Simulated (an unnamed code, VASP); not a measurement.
# SrSi (Cmcm) in two plane-wave programs

Wanted: the spread between two codes on one cell, functional and k mesh. The cell is taken from a series of runs on this material, whose earlier steps may have relaxed, scaled, displaced or heated it; both programs get it as it stands.

Program: the unnamed code. Level of theory: plane waves, with VASP 6.6.1 beside it; PBE. Results are calculated unless marked as measured.

## 1. Set-up

The structure is orthorhombic, space group Cmcm (No. 63). The conventional cell has a = 4.829 Å, b = 11.319 Å, c = 4.056 Å, α = 90.00°, β = 90.00°, γ = 90.00°. Nearest to Sr lie 7 Si at 3.27 to 3.37 Å. Nearest to Si lie 2 Si at 2.49 Å and 7 Sr at 3.27 to 3.37 Å. Farther neighbours are not listed.

As a file:

```cif
data_structure
_symmetry_space_group_name_H-M 'P 1'
_symmetry_Int_Tables_number 1
_cell_length_a 6.1530
_cell_length_b 6.1530
_cell_length_c 4.0558
_cell_angle_alpha 90.000
_cell_angle_beta 90.000
_cell_angle_gamma 133.793
_cell_volume 110.84
loop_
_atom_site_label
_atom_site_type_symbol
_atom_site_fract_x
_atom_site_fract_y
_atom_site_fract_z
_atom_site_occupancy
Sr1 Sr 0.36129 0.63871 0.75000 1
Sr2 Sr 0.63871 0.36129 0.25000 1
Si3 Si 0.06371 0.93629 0.75000 1
Si4 Si 0.93629 0.06371 0.25000 1
```

## 2. VASP: relaxation of cell and atoms, PBE

The relaxed volume is the usual yardstick between codes: in a stiff, nearly cubic crystal its relative difference is about their pressure difference at one cell divided by the bulk modulus.

Lines of VASP's logs that name or quote its potential files are left out.

Input file INCAR:

```
SYSTEM = SrSi
PREC = Accurate
ENCUT = 500
EDIFF = 1E-07
NELM = 120
ISMEAR = -1
SIGMA = 0.05
LREAL = .FALSE.
ALGO = Normal
GGA = PE
NBANDS = 20
LORBIT = 11
LWAVE = .FALSE.
LCHARG = .FALSE.
ISIF = 3
IBRION = 2
NSW = 80
EDIFFG = -0.005
LASPH = .TRUE.
GGA_COMPAT = .FALSE.
NELMIN = 4
```

Input file POSCAR:

```
SrSi
1.0
    2.4143940000     -5.6595190000      0.0000000000
    2.4143940000      5.6595190000      0.0000000000
    0.0000000000      0.0000000000      4.0558240000
Sr Si
2 2
Direct
    0.3612897138      0.6387102862      0.7500000000
    0.6387102862      0.3612897138      0.2500000000
    0.0637067390      0.9362932610      0.7500000000
    0.9362932610      0.0637067390      0.2500000000
```

Input file KPOINTS:

```
Automatic mesh
0
Gamma
9 9 10
0 0 0
```

The projector-augmented-wave data sets are Sr_sv and Si (PBE family, release 64).

Launch:

```sh
> mpirun -np 1 vasp_std
```

Numbers of over 12 decimals in the logs are rounded to 6 here.

The log of the run:

```text
[banner, memory and clock lines left out]
running    1 mpi-ranks, on    1 nodes
 distrk:  each k-point on    1 cores,    1 groups
 distr:  one band on    1 cores,    1 groups

 POSCAR found type information on POSCAR SrSi
 POSCAR found :  2 types and       4 ions
 LDA part: xc-table for (Slater+PW92), standard interpolation
 POSCAR, INCAR and KPOINTS ok, starting setup
 FFT: planning ... GRIDC
 FFT: planning ... GRID_SOFT
 FFT: planning ... GRID
 WAVECAR not read
 entering main loop
       N       E                     dE             d eps       ncg     rms          rms(c)
DAV:   1     0.127486885033E+03    0.12749E+03   -0.12707E+04  6008   0.119E+03
DAV:   2    -0.563948180244E+01   -0.13313E+03   -0.12983E+03  7044   0.247E+02
DAV:   3    -0.161705729498E+02   -0.10531E+02   -0.10469E+02 10352   0.533E+01
DAV:   4    -0.165193726845E+02   -0.34880E+00   -0.34807E+00  8168   0.923E+00
DAV:   5    -0.165330848562E+02   -0.13712E-01   -0.13710E-01  9020   0.149E+00    0.227E+01
DAV:   6    -0.160515634578E+02    0.48152E+00   -0.11491E+00  6940   0.396E+00    0.150E+01
DAV:   7    -0.160138147130E+02    0.37749E-01   -0.73861E-01  7608   0.381E+00    0.161E+00
DAV:   8    -0.159995732860E+02    0.14241E-01   -0.16802E-01  7968   0.148E+00    0.538E-01
DAV:   9    -0.160003972301E+02   -0.82394E-03   -0.90611E-03  7436   0.439E-01    0.204E-01
DAV:  10    -0.160005015700E+02   -0.10434E-03   -0.77629E-04  8740   0.122E-01    0.914E-02
DAV:  11    -0.160005455902E+02   -0.44020E-04   -0.78399E-05  7508   0.567E-02    0.161E-02
DAV:  12    -0.160005473200E+02   -0.17298E-05   -0.48144E-06  8856   0.114E-02    0.674E-03
DAV:  13    -0.160005480727E+02   -0.75271E-06   -0.15176E-06  7464   0.766E-03    0.243E-03
DAV:  14    -0.160005478458E+02    0.22695E-06   -0.13311E-07  5856   0.211E-03    0.169E-03
DAV:  15    -0.160005477359E+02    0.10992E-06   -0.69083E-08  4940   0.164E-03    0.903E-04
DAV:  16    -0.160005477597E+02   -0.23858E-07   -0.60912E-09  3924   0.460E-04
   1 F= -.16000548E+02 E0= -.15994172E+02  d E =-.160005E+02
[...]
2 F= -.16001639E+02 E0= -.15995051E+02  d E =-.109098E-02
[...]
3 F= -.16001742E+02 E0= -.15995067E+02  d E =-.119427E-02
[...]
4 F= -.16001945E+02 E0= -.15995196E+02  d E =-.202892E-03
[...]
5 F= -.16001952E+02 E0= -.15995188E+02  d E =-.209517E-03
[...]
6 F= -.16001996E+02 E0= -.15995225E+02  d E =-.445787E-04
 trial-energy change:   -0.000045  1 .order   -0.000044   -0.000056   -0.000033
 step:   2.7510(harm=  2.7510)  dis= 0.00228  next Energy=   -16.002020 (dE=-0.680E-04)
 bond charge predicted
       N       E                     dE             d eps       ncg     rms          rms(c)
DAV:   1    -0.160020036024E+02   -0.74594E-05   -0.85733E-03  6000   0.569E-01    0.404E-02
DAV:   2    -0.160020208217E+02   -0.17219E-04   -0.28883E-04  7236   0.110E-01    0.165E-02
DAV:   3    -0.160020204297E+02    0.39200E-06   -0.16724E-05  9196   0.180E-02    0.855E-03
DAV:   4    -0.160020200730E+02    0.35672E-06   -0.12058E-06 10304   0.630E-03    0.463E-03
DAV:   5    -0.160020197889E+02    0.28412E-06   -0.17700E-07  5540   0.234E-03    0.156E-03
DAV:   6    -0.160020196317E+02    0.15720E-06   -0.38440E-08  3680   0.117E-03    0.291E-04
DAV:   7    -0.160020196225E+02    0.91841E-08   -0.11404E-08  3380   0.576E-04
   7 F= -.16002020E+02 E0= -.15995236E+02  d E =-.680725E-04
 curvature:  -1.56 expect dE=-0.446E-05 dE for cont linesearch -0.593E-09
 trial: gam= 0.07365 g(F)=  0.253E-05 g(S)=  0.329E-06 ort =-0.146E-06 (trialstep = 0.145E+01)
 search vector abs. value=  0.314E-05
 reached required accuracy - stopping structural energy minimisation
```

Parts of OUTCAR (step 2):

```text
ion  position               nearest neighbor table
   1  0.361  0.639  0.750-   4 3.27   4 3.27   4 3.27   4 3.27   3 3.33   3 3.33   3 3.37   2 3.74
                             2 3.74   2 4.04   2 4.04   2 4.04   2 4.04
   2  0.639  0.361  0.250-   3 3.27   3 3.27   3 3.27   3 3.27   4 3.33   4 3.33   4 3.37   1 3.74
                             1 3.74   1 4.04   1 4.04   1 4.04   1 4.04
   3  0.064  0.936  0.750-   4 2.49   4 2.49   2 3.27   2 3.27   2 3.27   2 3.27   1 3.33   1 3.33
                             1 3.37
   4  0.936  0.064  0.250-   3 2.49   3 2.49   1 3.27   1 3.27   1 3.27   1 3.27   2 3.33   2 3.33
                             2 3.37

  LATTYP: Found a base centered orthorhombic cell.
 ALAT       =     4.8287880000
 B/A-ratio  =     2.3440743309
 C/A-ratio  =     0.8399258779

 Subroutine GETGRP returns: Found  8 space group operations
 (whereof  4 operations were pure point group operations)

The static configuration has the point symmetry C_2h.
 The point group associated with its full space group is D_2h.

 Found    150 irreducible k-points:

   k-points           NKPTS =    150   k-points in BZ     NKDIM =    150   number of bands    NBANDS=     20

   dimension x,y,z NGX =    48 NGY =   48 NGZ =   30
   dimension x,y,z NGXF=    96 NGYF=   96 NGZF=   60

   ENCUT  =  500.0 eV  36.75 Ry    6.06 a.u.  11.22 11.22  7.39*2*pi/ulx,y,z

   NELECT =      28.0000    total number of electrons

 k-points in reciprocal lattice and weights: Automatic mesh
   0.00000000  0.00000000  0.00000000       0.001
   0.11111111  0.00000000  0.00000000       0.005
   0.22222222  0.00000000  0.00000000       0.005
   0.33333333  0.00000000  0.00000000       0.005
   0.44444444  0.00000000  0.00000000       0.005
   0.11111111  0.11111111  0.00000000       0.002
   0.22222222  0.11111111  0.00000000       0.005
   0.33333333  0.11111111  0.00000000       0.005
   0.44444444  0.11111111  0.00000000       0.005
[...]
0.44444444  0.44444444  0.50000000       0.002
  -0.44444444  0.44444444  0.50000000       0.002

 average (electrostatic) potential at core
       1 -37.3332       2 -37.3332       3 -84.9994       4 -84.9994

 E-fermi :   4.2010

 k-point     1 :       0.0000    0.0000    0.0000
  band No.  band energies     occupation
    ...
     10      -1.0111      2.00000
     11       1.9431      2.00000
     12       1.9929      2.00000
     13       2.3675      2.00000
     14       3.7655      1.99967
     15       5.2092      0.00000
     16       5.2573      0.00000
     17       6.6858      0.00000
     18       7.2040      0.00000
     19       7.6197      0.00000
    ...

 k-point     2 :       0.1111    0.0000    0.0000
  band No.  band energies     occupation
    ...
     10      -0.9728      2.00000
     11       1.3997      2.00000
     12       2.3368      2.00000
     13       2.5098      2.00000
     14       3.7796      1.99956
     15       4.8795      0.00000
     16       5.3532      0.00000
     17       6.9311      0.00000
     18       7.0879      0.00000
     19       7.1575      0.00000
    ...

 k-point     3 :       0.2222    0.0000    0.0000
  band No.  band energies     occupation
    ...
     10      -0.8742      2.00000
     11       0.9626      2.00000
     12       2.2567      2.00000
     13       2.8179      2.00000
     14       3.5922      1.99999
     15       4.6483      0.00026
     16       5.7154      0.00000
     17       6.4826      0.00000
     18       6.9547      0.00000
     19       7.0120      0.00000
    ...

  Total       -0.0024911      0.0019119      0.0041748      0.0000000     -0.0000000      0.0000000
  in kB       -0.0359152      0.0275646      0.0601890      0.0000000     -0.0000000      0.0000000
  external PRESSURE =       0.0172794 kB  Pullay stress =       0.0000000 kB

  energy-cutoff  :      500.00
  volume of cell :      111.13
      direct lattice vectors                 reciprocal lattice vectors
     2.409865366 -5.696627494  0.000000000     0.207480471 -0.087771230  0.000000000
     2.409865366  5.696627494 -0.000000000     0.207480471  0.087771230 -0.000000000
     0.000000000  0.000000000  4.047528812     0.000000000  0.000000000  0.247064331

 POSITION                                       TOTAL-FORCE (eV/Angst)
 -----------------------------------------------------------------------------------
      2.40987      1.58730      3.03565         0.000000      0.003282     -0.000000
      2.40987     -1.58730      1.01188         0.000000     -0.003282      0.000000
      2.40987      4.96948      3.03565         0.000000     -0.003929      0.000000
      2.40987     -4.96948      1.01188         0.000000      0.003929     -0.000000
 -----------------------------------------------------------------------------------
    total drift:                                0.000000     -0.000000     -0.000000

  FREE ENERGIE OF THE ION-ELECTRON SYSTEM (eV)
  ---------------------------------------------------
  free  energy   TOTEN  =       -16.0020196225 eV

  energy  without entropy=      -15.9884532567  energy(sigma->0) =      -15.99523644

 reached required accuracy - stopping structural energy minimisation

 total charge
# of ion       s       p       d       tot
------------------------------------------
    1        2.023   5.768   0.243   8.034
    2        2.023   5.768   0.243   8.034
    3        0.770   0.860   0.000   1.630
    4        0.770   0.860   0.000   1.630
--------------------------------------------------
tot          5.586  13.256   0.485  19.328

[... 3 further parts left out ...]
```

The run keeps the 8 symmetry operations of its start, so it cannot find a distortion of lower symmetry.

## 3. The unnamed code: relaxation of cell and atoms, PBE

The unnamed code runs on its default PAW (the set named soft_2) files.

The same cell, functional, mesh and smearing now go to the unnamed code.

Input file input.yaml:

```yaml
crystal:
  lattice:
    - [2.4143939, -5.6595186, 0.0]
    - [2.4143939, 5.6595186, 0.0]
    - [0.0, 0.0, 4.0558239]
  atoms:
    - { symbol: Sr, position: [0.36128968, 0.63871032, 0.75] }
    - { symbol: Sr, position: [0.63871032, 0.36128968, 0.25] }
    - { symbol: Si, position: [0.06370671, 0.93629329, 0.75] }
    - { symbol: Si, position: [0.93629329, 0.06370671, 0.25] }
basis:
  ecutwfc: 420
  xc_grid: 2
hamiltonian:
  xc: pbe
kpoints:
  mp_grid: { grid: [9, 9, 10] }
scf:
  occupations: { method: fermi_dirac, width: 0.05 }
  max_iter: 150
output:
  forces: true
  stress: true
relax:
  f_tol: 0.01
  max_steps: 60
  cell: {}
checkpoint:
  write: "../pbe.run"
  compress: false
  write_wavefunctions: false
  write_every: 100000
```

Launch:

```sh
> dft run input.yaml --threads 1 --pin off --max-ram 2355MiB --backend cpu --events-out ev --progress --plain --runs-dir out
```

The log of the run:

```text
Engine: dft, x86_64-unknown-linux-gnu
Pseudopotentials: kind: paw
Pseudopotential: Sr, paw, valence charge 10, recommended cutoff 420 eV (normal), Sr.paw
Pseudopotential: Si, paw, valence charge 4, recommended cutoff 420 eV (normal), Si.paw
Functional definition: PBE
  parameter kappa = 0.804
  parameter beta = 0.066725
  exchange = pbe_x(kappa = kappa, mu = beta*pi^2/3)
  correlation = pbe_c(beta = beta)
Crystal: 4 atoms, lattice volume = 110.840 Å³
Basis set: ecut = 420 eV, 2175 PW (Γ), exchange–correlation on 90×90×60 points (8 copies of the dense FFT grid, shifted against one another)
Bands: 18, of which v1, the nominal top of the filled ones, is band 14 counted from 1 (13 counted from 0)
Symmetry: 8 space group operations
Space group: Cmcm (ITA 63), of the structure as read, at distance tolerance 4.8e-5 Å
k-points: 150 of 810
Non-local potential: Sr, projectors of the file, l = 0: 3, l = 1: 2, l = 2: 2
Non-local potential: Si, projectors of the file, l = 0: 2, l = 1: 2, l = 2: 2
PAW form: soft (Blöchl's): semilocal exchange-correlation on the pseudo side does not see the compensation charge
PAW one-centre angular grid: Sr, 110 points (default); XC on 64 Gauss nodes
PAW one-centre angular grid: Si, 110 points (default); XC on 64 Gauss nodes
Initial density: superposition of atomic densities (neutral atoms: chi_scale 0, normalization atom), corrected by the library's trained network
Initial wavefunctions: pseudopotential atomic-orbital guess
Functional: x = pbe(κ = 0.804, μ = 0.219515), c = pbe(β = 0.066725)
SCF iter   1: F=—  HF=-8361.955321 eV  |F-HF|=—  |Δ(HF+E_count)|=         —  Δρ=2.06e-3  dr2=1.20e-2  ethr=1.77e-3  ⟨swp⟩=8.5  Hψ=18454  notcnv=0
preconditioner: auto → Kerker (q_TF=auto, 2.169 Å⁻¹)  [metal: Δε(μ)=0.008 eV  Ē_g=5.389 eV  σ=0.050 eV  W_gap=0.04  n_scr=24 (ndim 8)  ℏωp=12.2 eV  f_vac=0.000  D(μ)=1.56/eV (n_scr^D=8)]
SCF iter   2: F=—  HF=-8361.955010 eV  |F-HF|=—  |Δ(HF+E_count)|=   3.11e-4  Δρ=1.29e-3  dr2=4.94e-3  ethr=4.27e-5  ⟨swp⟩=2.6  Hψ=5749  notcnv=0
SCF iter   3: F=—  HF=-8361.954031 eV  |F-HF|=—  |Δ(HF+E_count)|=   9.79e-4  Δρ=3.43e-4  dr2=1.11e-4  ethr=1.76e-5  ⟨swp⟩=2.0  Hψ=3587  notcnv=0
SCF iter   4: F=—  HF=-8361.954017 eV  |F-HF|=—  |Δ(HF+E_count)|=   1.38e-5  Δρ=1.25e-4  dr2=1.67e-5  ethr=3.95e-7  ⟨swp⟩=2.0  Hψ=4482  notcnv=0
SCF iter   5: F=—  HF=-8361.954007 eV  |F-HF|=—  |Δ(HF+E_count)|=   9.93e-6  Δρ=2.20e-5  dr2=9.18e-7  ethr=5.97e-8  ⟨swp⟩=2.6  Hψ=4536  notcnv=0
SCF iter   6: F=—  HF=-8361.954007 eV  |F-HF|=—  |Δ(HF+E_count)|=   5.53e-8  Δρ=7.66e-6  dr2=1.08e-7  ethr=3.57e-10  ⟨swp⟩=5.0  Hψ=11515  notcnv=0
SCF iter   7: F=-8361.954007 eV  HF=-8361.954007 eV  |F-HF|=2.57e-9  |Δ(HF+E_count)|=   1.18e-8  Δρ=3.30e-6  dr2=1.10e-8  ethr=3.57e-10  ⟨swp⟩=5.0  Hψ=9689  notcnv=0
SCF 1 converged in 7 iterations: F = -8361.954007 eV  dr2 = 1.10e-8
  greatest PAW one-centre occupation: 0.987 electrons in one spin orbital (limit 2), on the Sr atom at site 1 (counted from 0), in its partial waves of l = 0
relax step   1: F+E_penalty+E_count = -8361.95400680 eV  Δ(F+E_penalty+E_count) = +0.000e0 eV  max|allowed force component| = 6.289e-2 eV/Å  Δτ_max = 0.0000 Å  P = +0.068 GPa  Ω = 110.840 Å³  (7 SCF iters, dr2 threshold 1.00e-7 eV, accepted)
[...]
relax step   2: F+E_penalty+E_count = -8361.95525809 eV  Δ(F+E_penalty+E_count) = -1.251e-3 eV  max|allowed force component| = 1.322e-2 eV/Å  Δτ_max = 0.0091 Å  P = +0.064 GPa  Ω = 110.739 Å³  energy of the carried Pulay correction = +5.881e-6 eV  (5 SCF iters, dr2 threshold 3.95e-7 eV, accepted)
[...]
relax step   3: F+E_penalty+E_count = -8361.95536807 eV  Δ(F+E_penalty+E_count) = -1.100e-4 eV  max|allowed force component| = 4.037e-3 eV/Å  Δτ_max = 0.0020 Å  P = +0.003 GPa  Ω = 110.928 Å³  energy of the carried Pulay correction = -5.146e-6 eV  (4 SCF iters, dr2 threshold 2.42e-8 eV, accepted)
[...]
relax step   4: F+E_penalty+E_count = -8361.95537572 eV  Δ(F+E_penalty+E_count) = -7.641e-6 eV  max|allowed force component| = 4.069e-3 eV/Å  Δτ_max = 0.0000 Å  P = +0.003 GPa  Ω = 110.928 Å³  stress off target by 2.55e-2 GPa  SCF on the basis re-selected at this cell (its energy is not comparable with the rows above)  (5 SCF iters)
basis re-selected at this cell: Δ(F+E_penalty+E_count) = -7.641e-6 eV, ΔP = +0.000 GPa vs the last step (what re-selecting the basis moved, of the pressure what is left beyond the Pulay correction that the steps carried, after the strain that the cell walked since its last selection, with what the two solves' SCF thresholds leave and, on support functions, any second-order correction that the steps lacked; it is no m [...]
SCF converged after 5 iterations
Free energy (F): -8361.955376 eV
Harris-Foulkes:  -8361.955376 eV  (|F-HF|=3.64e-12)
Internal energy: -8361.941877 eV  (E = F + TS)
E sigma→0 (E₀):  -8361.948626 eV
Entropy (-TS):   -0.013499 eV (-3.375 meV/atom)
Fermi energy:    7.802245 eV
--- Per-component energies (eV) ---
  E_band       = -180.177017
  E_kinetic    = 570.027452
  E_local      = -1371.655342  (includes V_loc(G=0)·N_el)
  E_nonlocal   = 454.784024
  E_hartree    = 334.858155
  E_xc         = -456.839074
  E_vxc        = -417.420759  (∫ρ·V_xc dr)
  E_paw        = -6414.317657  (= ΣΔE_a)
  E_vpaw       = -85.628691  (= ΣTr[D̂ρ^β])
  E_aug_tail   = 0.000011  (compensation charges beyond the density's cutoff)
  E_ewald      = -1478.799447
  E_smearing   = -0.013499  (= −TS)
  E_closure    = -0.000000  (closes the sum)
  Σ components = -8361.955376   (vs F -8361.955376, Δ=0.00e0)
--- Forces (eV/Å), atoms counted from 1 ---
  atom   1  Sr     0.00000000    -0.00406884     0.00000000
  atom   2  Sr     0.00000000     0.00406884     0.00000000
  atom   3  Si     0.00000000     0.00222810     0.00000000
  atom   4  Si     0.00000000    -0.00222810     0.00000000
  max |Σ_I F_I| component: 0.00e0 eV/Å
--- Stress (GPa, compression-positive) ---
       -0.017688       0.000000       0.000000
        0.000000       0.025467       0.000000
        0.000000       0.000000       0.001290
  P = ⅓ Tr σ = 0.0030 GPa (0.030 kbar)
--- Relaxed structure (3 steps of the walk, 3 accepted, 1 SCFs on fresh bases) ---
  F+E_penalty+E_count = -8361.95537572 eV   max|allowed force component| = 4.069e-3 eV/Å   (the final SCF, on the basis selected at the relaxed cell)
  cell:  # Å, volume = 110.9284 Å³
    - [2.408664, -5.689966, 0.0]
    - [2.408664, 5.689966, 0.0]
    - [0.0, 0.0, 4.046939]
  atoms:
    - { symbol: Sr, position: [0.360665, 0.639335, 0.75] }
    - { symbol: Sr, position: [0.639335, 0.360665, 0.25] }
    - { symbol: Si, position: [0.063988, 0.936012, 0.75] }
    - { symbol: Si, position: [0.936012, 0.063988, 0.25] }
```

Wall time 34 s (1 thread of Intel Xeon Platinum 8488C (Sapphire Rapids), shared host); peak memory 0.61 GiB.

## 4. Comparison

Known differences besides the potentials themselves: the cutoff is 420 eV in the unnamed code and 500 eV in VASP; the unnamed code adds a Pulay correction to the stress that steers its cell, VASP none. Total energies have different zeros and are not compared.

The two programs side by side:

```csv
quantity,unnamed code,VASP,difference
volume (Å³),110.93,111.13,-0.18 %
"edge a after relaxation, in the typed setting (Å)",6.179,6.185,-0.11 %
"edge c after relaxation, in the typed setting (Å)",4.047,4.048,-0.01 %
```

## 5. Summary of results

```json
{
 "difference in volume (relaxation of cell and atoms, PBE)": "-0.18 %"
}
```

The difference in volume is -0.18 % (relaxation of cell and atoms, PBE), within the 1.2 % picked in this series as the mark of a large difference, as far as the stopping tolerances let one tell. Such differences can come from data sets, numerical settings and the points named under the comparisons, not from the functional's error against experiment.

[Lines on the potential files, build, host, timing and source positions are cut from VASP's logs without a mark.]

[Logs are printed without paths, hosts, clocks, repeated set-up lines and the standing remarks that a program may print on its own settings, such as how far it seeks lower states.]

[Hosts, paths, dates, database ids (printed as entryN), source tags and the programs' standing remarks are cut or masked in the printed files.]

[VASP runs that did not converge can be left out without a line of their own.]
